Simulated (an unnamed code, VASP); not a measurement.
**Cross-check of MgB2 between VASP and the unnamed code**

One calculation is typed for both programs; each brings its own data sets. How far apart do they land? The cell is taken from a series of runs on this material, whose earlier steps may have relaxed, scaled, displaced or heated it; both programs get it as it stands.

Main program and level: unnamed code; plane waves, with VASP 6.6.1 beside it; r2SCAN.

## 1. The structure

It takes space group P6/mmm (No. 191, hexagonal). The conventional cell has a = 3.079 Å, b = 3.079 Å, c = 3.514 Å, α = 90.00°, β = 90.00°, γ = 120.00°. Mg has 12 B at 2.50 Å nearest. Nearest to B lie 3 B at 1.78 Å and 6 Mg at 2.50 Å. Farther neighbours are not listed.

## 2. The unnamed code: relaxation of cell and atoms, r2SCAN

The unnamed code runs on its default PAW (the set named soft_2) files.

The relaxed volume is the usual yardstick between codes: in a stiff, nearly cubic crystal its relative difference is about their pressure difference at one cell divided by the bulk modulus.

File input.yaml:

```yaml
crystal:
  lattice:
    - [3.0785362419, 0.0, 0.0]
    - [-1.5392681209, 2.6660905919, 0.0]
    - [0.0, 0.0, 3.5138705571]
  atoms:
    - { symbol: Mg, position: [0.0, 0.0, 0.0] }
    - { symbol: B, position: [0.3333333333, 0.6666666667, 0.5] }
    - { symbol: B, position: [0.6666666667, 0.3333333333, 0.5] }
kpoints:
  mp_grid: { grid: [12, 12, 8] }
hamiltonian:
  xc: r2scan
scf:
  occupations: { method: methfessel_paxton, width: 0.2 }
output:
  forces: true
  stress: true
  eigenvalues: true
relax:
  adjacent_minimum: "off"
  f_tol: 0.001
  max_steps: 60
  cell: { stress_tol: 0.01 }
```

The run is started by

```bash
$ dft run input.yaml --threads 4 --pin off --max-ram 16384MiB --backend cpu --events-out ev --progress --plain --runs-dir out
```

Numbers of over 12 decimals in the logs are rounded to 6 here.

The program printed:

```text
Engine: dft, aarch64-unknown-linux-gnu
Pseudopotentials: kind: paw
Pseudopotential: Mg, paw, valence charge 10, recommended cutoff 500 eV (meta_gga), Mg.paw
Pseudopotential: B, paw, valence charge 3, recommended cutoff 500 eV (meta_gga), B.paw
Functional definition: r2SCAN
  parameter k0 = 0.174
  parameter k1 = 0.065
  parameter a1 = 4.9479
  exchange = r2scan_x(k0 = k0, k1 = k1, a1 = a1)
  correlation = r2scan_c
Crystal: 3 atoms, lattice volume = 28.841 Å³
Basis set: ecut = 500 eV, 745 PW (Γ), exchange–correlation on 96×96×108 points (64 copies of the dense FFT grid, shifted against one another)
Bands: 12, of which v1, the nominal top of the filled ones, is band 8 counted from 1 (7 counted from 0)
Symmetry: 24 space group operations
Space group: P6/mmm (ITA 191), of the structure as read, at distance tolerance 3.1e-5 Å
k-points: 95 of 1152
Non-local potential: Mg, projectors of the file, l = 0: 3, l = 1: 2, l = 2: 1
Non-local potential: B, projectors of the file, l = 0: 2, l = 1: 2, l = 2: 1
PAW form: soft (Blöchl's): semilocal exchange-correlation on the pseudo side does not see the compensation charge
PAW frozen core: Mg, regenerated for the run's functional (the file was generated under x = pbe(κ = 0.804, μ = 0.219515), c = pbe(β = 0.066725))
PAW frozen core: B, regenerated for the run's functional (the file was generated under x = pbe(κ = 0.804, μ = 0.219515), c = pbe(β = 0.066725))
PAW one-centre angular grid: Mg, 302 points (default); XC on 224 Gauss nodes
PAW one-centre angular grid: B, 302 points (default); XC on 160 Gauss nodes
Initial density: superposition of atomic densities (neutral atoms: chi_scale 0, normalization atom), corrected by the library's trained network
Initial wavefunctions: pseudopotential atomic-orbital guess
Functional: x = r2scan, c = r2scan; τ floored in thin density (d = 2e-4 eV/Å³)
SCF iter   1: F=—  HF=-2239.993528 eV  |F-HF|=—  |Δ(HF+E_count)|=         —  Δρ=7.44e-3  dr2=5.99e-3  dr2_τ=2.24e-1  ethr=1.77e-3  ⟨swp⟩=5.0  Hψ=6022  notcnv=0
preconditioner: auto → none  [metal: Δε(μ)=0.125 eV  Ē_g=12.003 eV  σ=0.200 eV  W_gap=0.47  n_scr=8 (ndim 8)  ℏωp=19.6 eV  f_vac=0.000  D(μ)=0.79/eV (n_scr^D=2)  sad-step TF]
SCF iter   2: F=—  HF=-2240.057570 eV  |F-HF|=—  |Δ(HF+E_count)|=   6.40e-2  S|Δr|=    0.00e0  Δρ=4.15e-3  dr2=3.24e-3  dr2_τ=5.50e-5  ethr=3.74e-5  ⟨swp⟩=2.0  Hψ=3039  notcnv=0  defer=1
SCF iter   3: F=—  HF=-2240.058172 eV  |F-HF|=—  |Δ(HF+E_count)|=   6.02e-4  S|Δr|=    0.00e0  Δρ=1.15e-3  dr2=3.09e-4  dr2_τ=1.15e-5  ethr=2.03e-5  ⟨swp⟩=2.2  Hψ=1513  notcnv=0  defer=1
SCF iter   4: F=—  HF=-2240.058148 eV  |F-HF|=—  |Δ(HF+E_count)|=   2.45e-5  S|Δr|=    0.00e0  Δρ=2.67e-4  dr2=1.27e-5  dr2_τ=1.11e-6  ethr=1.93e-6  ⟨swp⟩=2.1  Hψ=1449  notcnv=0  defer=1
SCF iter   5: F=—  HF=-2240.058155 eV  |F-HF|=—  |Δ(HF+E_count)|=   7.30e-6  S|Δr|=    0.00e0  Δρ=4.83e-5  dr2=3.62e-7  dr2_τ=2.37e-8  ethr=7.97e-8  ⟨swp⟩=2.3  Hψ=1530  notcnv=0  defer=1
SCF iter   6: F=-2240.058156 eV  HF=-2240.058156 eV  |F-HF|=7.42e-9  |Δ(HF+E_count)|=   4.81e-7  S|Δr|=    0.00e0  Δρ=7.47e-6  dr2=2.37e-8  dr2_τ=1.96e-10  ethr=6.25e-10  ⟨swp⟩=5.3  Hψ=5336  notcnv=0
SCF 1 converged in 6 iterations: F = -2240.058156 eV  dr2 = 2.37e-8
  greatest PAW one-centre occupation: 1.000 electrons in one spin orbital (limit 2), on the Mg atom at site 0 (counted from 0), in its partial waves of l = 0
relax step   1: F+E_penalty+E_count = -2240.05815551 eV  Δ(F+E_penalty+E_count) = +0.000e0 eV  max|allowed force component| = 9.252e-17 eV/Å  Δτ_max = 0.0000 Å  P = -1.177 GPa  Ω = 28.841 Å³  (6 SCF iters, dr2 threshold 1.00e-7 eV, accepted)
[...]
relax step   2: F+E_penalty+E_count = -2240.05890439 eV  Δ(F+E_penalty+E_count) = -7.489e-4 eV  max|allowed force component| = 5.551e-17 eV/Å  Δτ_max = 0.0000 Å  P = -0.387 GPa  Ω = 28.691 Å³  energy of the carried Pulay correction = +2.892e-5 eV  (4 SCF iters, dr2 threshold 3.00e-7 eV, accepted)
[...]
relax step   3: F+E_penalty+E_count = -2240.05900386 eV  Δ(F+E_penalty+E_count) = -9.947e-5 eV  max|allowed force component| = 1.234e-16 eV/Å  Δτ_max = 0.0000 Å  P = +0.005 GPa  Ω = 28.621 Å³  energy of the carried Pulay correction = +4.206e-5 eV  (3 SCF iters, dr2 threshold 3.00e-7 eV, accepted)
[...]
relax step   4: F+E_penalty+E_count = -2240.05900397 eV  Δ(F+E_penalty+E_count) = -1.062e-7 eV  max|allowed force component| = 1.527e-16 eV/Å  Δτ_max = 0.0000 Å  P = -0.001 GPa  Ω = 28.621 Å³  energy of the carried Pulay correction = +4.207e-5 eV  (4 SCF iters, dr2 threshold 3.10e-10 eV, accepted)
[...]
relax step   5: F+E_penalty+E_count = -2240.05895791 eV  Δ(F+E_penalty+E_count) = +4.606e-5 eV  max|allowed force component| = 1.527e-16 eV/Å  Δτ_max = 0.0000 Å  P = -0.001 GPa  Ω = 28.621 Å³  stress off target by 2.12e-3 GPa  SCF on the basis re-selected at this cell (its energy is not comparable with the rows above)  (4 SCF iters)
basis re-selected at this cell: Δ(F+E_penalty+E_count) = +4.606e-5 eV, ΔP = -0.000 GPa vs the last step (what re-selecting the basis moved, of the pressure what is left beyond the Pulay correction that the steps carried, after the strain that the cell walked since its last selection, with what the two solves' SCF thresholds leave and, on support functions, any second-order correction that the steps lacked; it is no m [...]
SCF converged after 4 iterations
Stability not checked: this state was not tested for a lower state beside it, because cold or Methfessel-Paxton smearing, or corrected tetrahedra, fill the levels in a way that the test cannot read (fill_not_monotonic; see scf.lower_state_search)
Free energy (F): -2240.058958 eV
Harris-Foulkes:  -2240.058958 eV  (|F-HF|=1.82e-12)
Internal energy: -2240.057046 eV  (E = F + TS)
E sigma→0 (E₀):  -2240.058480 eV
Entropy (-TS):   -0.001911 eV (-0.637 meV/atom)
Fermi energy:    9.437654 eV
--- Per-component energies (eV) ---
  E_band       = -307.941593
  E_kinetic    = 173.818914
  E_local      = -1515.451222  (includes V_loc(G=0)·N_el)
  E_nonlocal   = 117.922996
  E_hartree    = 540.146631
  E_xc         = -90.902576
  E_vxc        = -123.117760  (∫ρ·V_xc dr)
  E_paw        = -455.816329  (= ΣΔE_a)
  E_vpaw       = -47.881191  (= ΣTr[D̂ρ^β])
  E_aug_tail   = -0.000005  (compensation charges beyond the density's cutoff)
  E_vtau       = 6.473416  (kinetic-family band-sum trace: ∫τ·v_τ [+ j·A + Jᵃ·Aᵃ] dr)
  E_ewald      = -1009.712364
  E_core_change = -0.063092  (= ΣΔE_core)
  E_smearing   = -0.001911  (= −TS)
  E_closure    = -0.000000  (closes the sum)
  Σ components = -2240.058958   (vs F -2240.058958, Δ=0.00e0)
--- Forces (eV/Å), atoms counted from 1 ---
  atom   1  Mg     0.00000000     0.00000000     0.00000000
  atom   2  B      0.00000000     0.00000000     0.00000000
  atom   3  B      0.00000000    -0.00000000    -0.00000000
  max |Σ_I F_I| component: 0.00e0 eV/Å
--- Stress (GPa, compression-positive) ---
       -0.002121      -0.000000      -0.000000
       -0.000000      -0.002121       0.000000
       -0.000000      -0.000000       0.001734
  P = ⅓ Tr σ = -0.0008 GPa (-0.008 kbar)
--- Band table (eV; the first three rows and the last of 95) ---
  k-point 0: bands = [... 4 lower, -3.9098, 6.2561, 9.7959, 9.7959, 11.4252, 16.0887, 16.0887, 18.0043]
  k-point 1: bands = [... 4 lower, -3.7696, 5.2637, 9.8513, 9.8513, 12.7663, 16.1301, 16.1301, 18.0108]
  k-point 2: bands = [... 4 lower, -3.3793, 3.5764, 9.9903, 9.9903, 15.4963, 16.2344, 16.2344, 18.0273]
  k-point 94: bands = [... 4 lower, 2.4779, 2.4779, 3.9194, 7.2847, 7.2847, 13.6476, 22.0797, 22.1540]
--- Relaxed structure (4 steps of the walk, 4 accepted, 1 SCFs on fresh bases) ---
  F+E_penalty+E_count = -2240.05895791 eV   max|allowed force component| = 1.527e-16 eV/Å   (the final SCF, on the basis selected at the relaxed cell)
  cell:  # Å, volume = 28.6209 Å³
    - [3.070940, -2.879625233597229e-11, 0]
    - [-1.535470, 2.659512, 0]
    - [0, 0, 3.504374]
  atoms:
    - { symbol: Mg, position: [0, 0, 0.0] }
    - { symbol: B, position: [0.333333, 0.666667, 0.5] }
    - { symbol: B, position: [0.666667, 0.333333, 0.5] }
```

Run time: 4.5 s. Hardware: 4 threads of Arm Neoverse V2, shared host; peak memory 0.41 GiB.

In the SCF lines HF is the Harris–Foulkes energy and dr2 the Hartree energy of the density residual, in eV; the loop may stop once dr2 is under the threshold and the program's other checks hold. Hψ counts applications of the Hamiltonian.

## 3. VASP: relaxation of cell and atoms, r2SCAN

The same cell, functional, mesh and smearing now go to VASP, with its own data sets.

Lines of VASP's logs that name or quote its potential files are left out.

File INCAR:

```
PREC = Accurate
ENCUT = 600
EDIFF = 1E-6
ISMEAR = 1
SIGMA = 0.2
LREAL = F
LASPH = T
NELM = 60
ALGO = Normal
ISIF = 3
LWAVE = F
LCHARG = F
METAGGA = R2SCAN
LMIXTAU = T
IBRION = 2
NSW = 80
EDIFFG = -0.001
```

File POSCAR:

```
MgB2
1.0
    3.0785362419      0.0000000000      0.0000000000
   -1.5392681209      2.6660905919      0.0000000000
    0.0000000000      0.0000000000      3.5138705571
Mg B
1 2
Direct
    0.0000000000      0.0000000000      0.0000000000
    0.3333333333      0.6666666667      0.5000000000
    0.6666666667      0.3333333333      0.5000000000
```

File KPOINTS:

```
Automatic mesh
0
Gamma
  12 12 8
```

The projector-augmented-wave data sets are Mg and B (PBE family, release 64).

The run is started by

```bash
$ mpirun -np 1 vasp_std > vasp.out
```

The program printed:

```text
[banner, memory and clock lines left out]
POSCAR found type information on POSCAR MgB
 POSCAR found :  2 types and       3 ions
|                                                                             |
|                                                                             |
|     You enforced a specific xc type in the INCAR file but a different       |
|     [... a line on the potential file left out ...]
|     I HOPE YOU KNOW WHAT YOU ARE DOING!                                     |
|                                                                             |

 LDA part: xc-table for (None), standard interpolation
 POSCAR, INCAR and KPOINTS ok, starting setup
 FFT: planning ... GRIDC
 FFT: planning ... GRID_SOFT
 FFT: planning ... GRID
 WAVECAR not read
 entering main loop
N       E                     dE             d eps       ncg     rms          rms(c)
DAV:   1     0.377472309578E+01    0.37747E+01   -0.44525E+03  1584   0.984E+02
DAV:   2    -0.215151125606E+02   -0.25290E+02   -0.24374E+02  2240   0.123E+02
DAV:   3    -0.218239905456E+02   -0.30888E+00   -0.30818E+00  2000   0.165E+01
DAV:   4    -0.218245230422E+02   -0.53250E-03   -0.53248E-03  2304   0.604E-01
DAV:   5    -0.218245235444E+02   -0.50212E-06   -0.50183E-06  2000   0.122E-02    0.529E+00
DAV:   6    -0.195709333646E+02    0.22536E+01   -0.23927E+00  1696   0.105E+01    0.278E+00
DAV:   7    -0.193015576043E+02    0.26938E+00   -0.88821E-01  1904   0.616E+00    0.612E-01
DAV:   8    -0.193248913639E+02   -0.23334E-01   -0.24606E-01  1752   0.485E+00    0.466E-01
DAV:   9    -0.194044733217E+02   -0.79582E-01   -0.60264E-02  1552   0.241E+00    0.136E-01
DAV:  10    -0.194059223599E+02   -0.14490E-02   -0.51279E-03  2000   0.779E-01    0.501E-02
DAV:  11    -0.194043488867E+02    0.15735E-02   -0.78205E-04  1752   0.329E-01    0.160E-02
DAV:  12    -0.194043953303E+02   -0.46444E-04   -0.35621E-04  1672   0.225E-01    0.110E-02
DAV:  13    -0.194043741961E+02    0.21134E-04   -0.65904E-05  1720   0.932E-02    0.214E-03
DAV:  14    -0.194043742994E+02   -0.10324E-06   -0.20287E-06  2224   0.190E-02
   1 F= -.19404374E+02 E0= -.19403739E+02  d E =-.194044E+02
[... from here on, the cycles between the ionic steps are left out ...]
   2 F= -.19405707E+02 E0= -.19405069E+02  d E =-.133266E-02
   3 F= -.19405886E+02 E0= -.19405248E+02  d E =-.151149E-02
   4 F= -.19405886E+02 E0= -.19405248E+02  d E =-.151184E-02
   5 F= -.19405965E+02 E0= -.19405337E+02  d E =-.791464E-04
   6 F= -.19405976E+02 E0= -.19405358E+02  d E =-.902809E-04
   7 F= -.19405977E+02 E0= -.19405357E+02  d E =-.906465E-04
   8 F= -.19405974E+02 E0= -.19405350E+02  d E =-.880034E-04
       N       E                     dE             d eps       ncg     rms          rms(c)
DAV:   1    -0.194059784966E+02   -0.40432E-05   -0.10225E-04  1992   0.782E-02    0.585E-03
DAV:   2    -0.194059771590E+02    0.13376E-05   -0.42403E-06  2008   0.146E-02    0.236E-03
DAV:   3    -0.194059764343E+02    0.72465E-06   -0.14587E-06  1280   0.772E-03
   9 F= -.19405976E+02 E0= -.19405356E+02  d E =-.902977E-04
[... lines that VASP prints between these steps are left out, but for these:]
 ZBRENT: interpolating
 ZBRENT: accuracy reached
 ZBRENT: interpolating
 ZBRENT: bisectioning
 ZBRENT: interpolating
 reached required accuracy - stopping structural energy minimisation
```

Hardware: 1 MPI rank of an x86-64 processor (model not recorded), shared host.

Parts of OUTCAR (step 3):

```text
 ion  position               nearest neighbor table
   1  0.000  0.000  0.000-   2 2.50   3 2.50   2 2.50   3 2.50   2 2.50   2 2.50   3 2.50   3 2.50
                             3 2.50   3 2.50   2 2.50   2 2.50
   2  0.333  0.667  0.500-   3 1.78   3 1.78   3 1.78   1 2.50   1 2.50   1 2.50   1 2.50   1 2.50
                             1 2.50
   3  0.667  0.333  0.500-   2 1.78   2 1.78   2 1.78   1 2.50   1 2.50   1 2.50   1 2.50   1 2.50
                             1 2.50

----------------------------------------------------------------------------------------

  volume of cell :      28.8406

  direct lattice vectors                    reciprocal lattice vectors
     3.078536242  0.000000000  0.000000000     0.324829699  0.187540514  0.000000000
    -1.539268121  2.666090592  0.000000000     0.000000000  0.375081028  0.000000000
     0.000000000  0.000000000  3.513870557     0.000000000  0.000000000  0.284586465

 Following reciprocal coordinates:
            Coordinates               Weight
  0.000000  0.000000  0.000000      1.000000
  0.083333  0.000000  0.000000      6.000000
  0.166667  0.000000  0.000000      6.000000
  0.250000  0.000000  0.000000      6.000000
  0.333333  0.000000  0.000000      6.000000
  0.416667  0.000000  0.000000      6.000000
  0.500000  0.000000  0.000000      3.000000
  0.083333  0.083333  0.000000      6.000000
  0.166667  0.083333  0.000000     12.000000
  0.250000  0.083333  0.000000     12.000000
  0.333333  0.083333  0.000000     12.000000
  0.416667  0.083333  0.000000     12.000000
  0.166667  0.166667  0.000000      6.000000
  0.250000  0.166667  0.000000     12.000000
  0.333333  0.166667  0.000000     12.000000
  0.416667  0.166667  0.000000      6.000000
  0.250000  0.250000  0.000000      6.000000
  0.333333  0.250000  0.000000     12.000000
  0.333333  0.333333  0.000000      2.000000
  0.000000  0.000000  0.125000      2.000000
[...]
5       7.9042     -0.00000
      6      11.6808      0.00000
      7      14.1000      0.00000
      8      14.5374      0.00000

 k-point     4 :       0.2500    0.0000    0.0000
  band No.  band energies     occupation
      1      -6.7763      2.00000
      2       1.7392      2.00000
      3       3.3802      2.00000
      4       4.0947      2.00000
      5       8.4318     -0.00000
      6      11.2137      0.00000
      7      12.8148      0.00000
      8      15.4923      0.00000

 k-point     5 :       0.3333    0.0000    0.0000
  band No.  band energies     occupation
      1      -5.9018      2.00000
      2      -0.0899      2.00000
      3       3.5289      2.00000
      4       4.1961      2.00000
      5       9.0380     -0.00000
      6      10.9150      0.00000
      7      11.0320      0.00000
      8      14.9528      0.00000

 k-point     6 :       0.4167    0.0000    0.0000
  band No.  band energies     occupation
      1      -4.8116      2.00000
      2      -1.7817      2.00000
      3       3.1717      2.00000
      4       5.1024      2.03800
      5       9.4518      0.00000
      6       9.4897      0.00000
      7      11.0299      0.00000
      8      14.0059      0.00000

 [... further k-points ...]

------------------------ aborting loop because EDIFF is reached ----------------------------------------

  FORCE on cell =-STRESS in cart. coord.  units (eV):
  Direction    XX          YY          ZZ          XY          YZ          ZX
  --------------------------------------------------------------------------------------
  augment     0.44817     0.44817     0.48922    -0.00000     0.00000    -0.00000
  -------------------------------------------------------------------------------------
  Total       -0.0026962     -0.0026962     -0.0014126     -0.0000000     -0.0000000      0.0000000
  in kB       -0.1514056     -0.1514056     -0.0793275     -0.0000000     -0.0000000      0.0000000
  external PRESSURE =      -0.1273796 kB  Pullay stress =       0.0000000 kB

 VOLUME and BASIS-vectors are now :
 -----------------------------------------------------------------------------
  energy-cutoff  :      600.00
  volume of cell :       28.53
      direct lattice vectors                 reciprocal lattice vectors
     3.069955495 -0.000000000 -0.000000000     0.325737621  0.188064703 -0.000000000
    -1.534977747  2.658659447  0.000000000     0.000000000  0.376129407  0.000000000
     0.000000000 -0.000000000  3.495574484     0.000000000  0.000000000  0.286076010

 POSITION                                       TOTAL-FORCE (eV/Angst)
 -----------------------------------------------------------------------------------
     -0.00000      0.00000      0.00000         0.000000     -0.000000     -0.000000
     -0.00000      1.77244      1.74779         0.000000     -0.000000     -0.000000
      1.53498      0.88622      1.74779        -0.000000      0.000000      0.000000
 -----------------------------------------------------------------------------------
    total drift:                                0.000000      0.000000     -0.000000

  FREE ENERGIE OF THE ION-ELECTRON SYSTEM (eV)
  ---------------------------------------------------
  free  energy   TOTEN  =       -19.4059764343 eV

  energy  without entropy=      -19.4041149742  energy(sigma->0) =      -19.40535595

 reached required accuracy - stopping structural energy minimisation

[... 18 further parts left out ...]
```

CONTCAR:

```
MgB2
   1.00000000000000
     3.0699554949859253   -0.0000000000001613   -0.0000000000000000
    -1.5349777474432418    2.6586594470895202    0.0000000000000000
     0.0000000000000000   -0.0000000000000000    3.4955744835149152
  Mg              B
     1     2
Direct
     0.0000000000000000    0.0000000000000000    0.0000000000000000
     0.3333333332999970    0.6666666667000030    0.5000000000000000
     0.6666666667000030    0.3333333332999970    0.5000000000000000
```

## 4. Differences

Known differences besides the potentials themselves: VASP keeps PBE cores, the unnamed code makes them for the functional; the data sets hold 16 valence electrons in the unnamed code (on its default PAW (the set named soft_2) files) and 8 in VASP; the cutoff is 500 eV in the unnamed code and 600 eV in VASP; the unnamed code adds a Pulay correction to the stress that steers its cell, VASP none. Total energies have different zeros and are not compared.

Compared:

| quantity | unnamed code | VASP | difference |
| --- | --- | --- | --- |
| volume (Å³) | 28.62 | 28.53 | +0.32 % |
| edge a after relaxation, in the typed setting (Å) | 3.071 | 3.070 | +0.03 % |
| edge c after relaxation, in the typed setting (Å) | 3.504 | 3.496 | +0.25 % |

## 5. Outcome

```yaml
difference_in_volume_relaxation_of_cell_and_atoms_r2scan: 0.32 %
```

In words: The difference in volume is 0.32 % (relaxation of cell and atoms, r2SCAN), within the 1.2 % picked in this series as the mark of a large difference, as far as the stopping tolerances let one tell. The data sets hold unlike numbers of valence electrons (16 in the unnamed code and 8 in VASP), so part of the differences may come from the potentials. How closely two codes agree says nothing of how well the functional describes the real material.

[Lines on the potential files, build, host, timing and source positions are cut from VASP's logs without a mark.]

[Logs are printed without paths, hosts, clocks, repeated set-up lines and the standing remarks that a program may print on its own settings, such as how far it seeks lower states.]

[Hosts, paths, dates, database ids (printed as entryN), source tags and the programs' standing remarks are cut or masked in the printed files.]

[VASP runs that did not converge can be left out without a line of their own.]
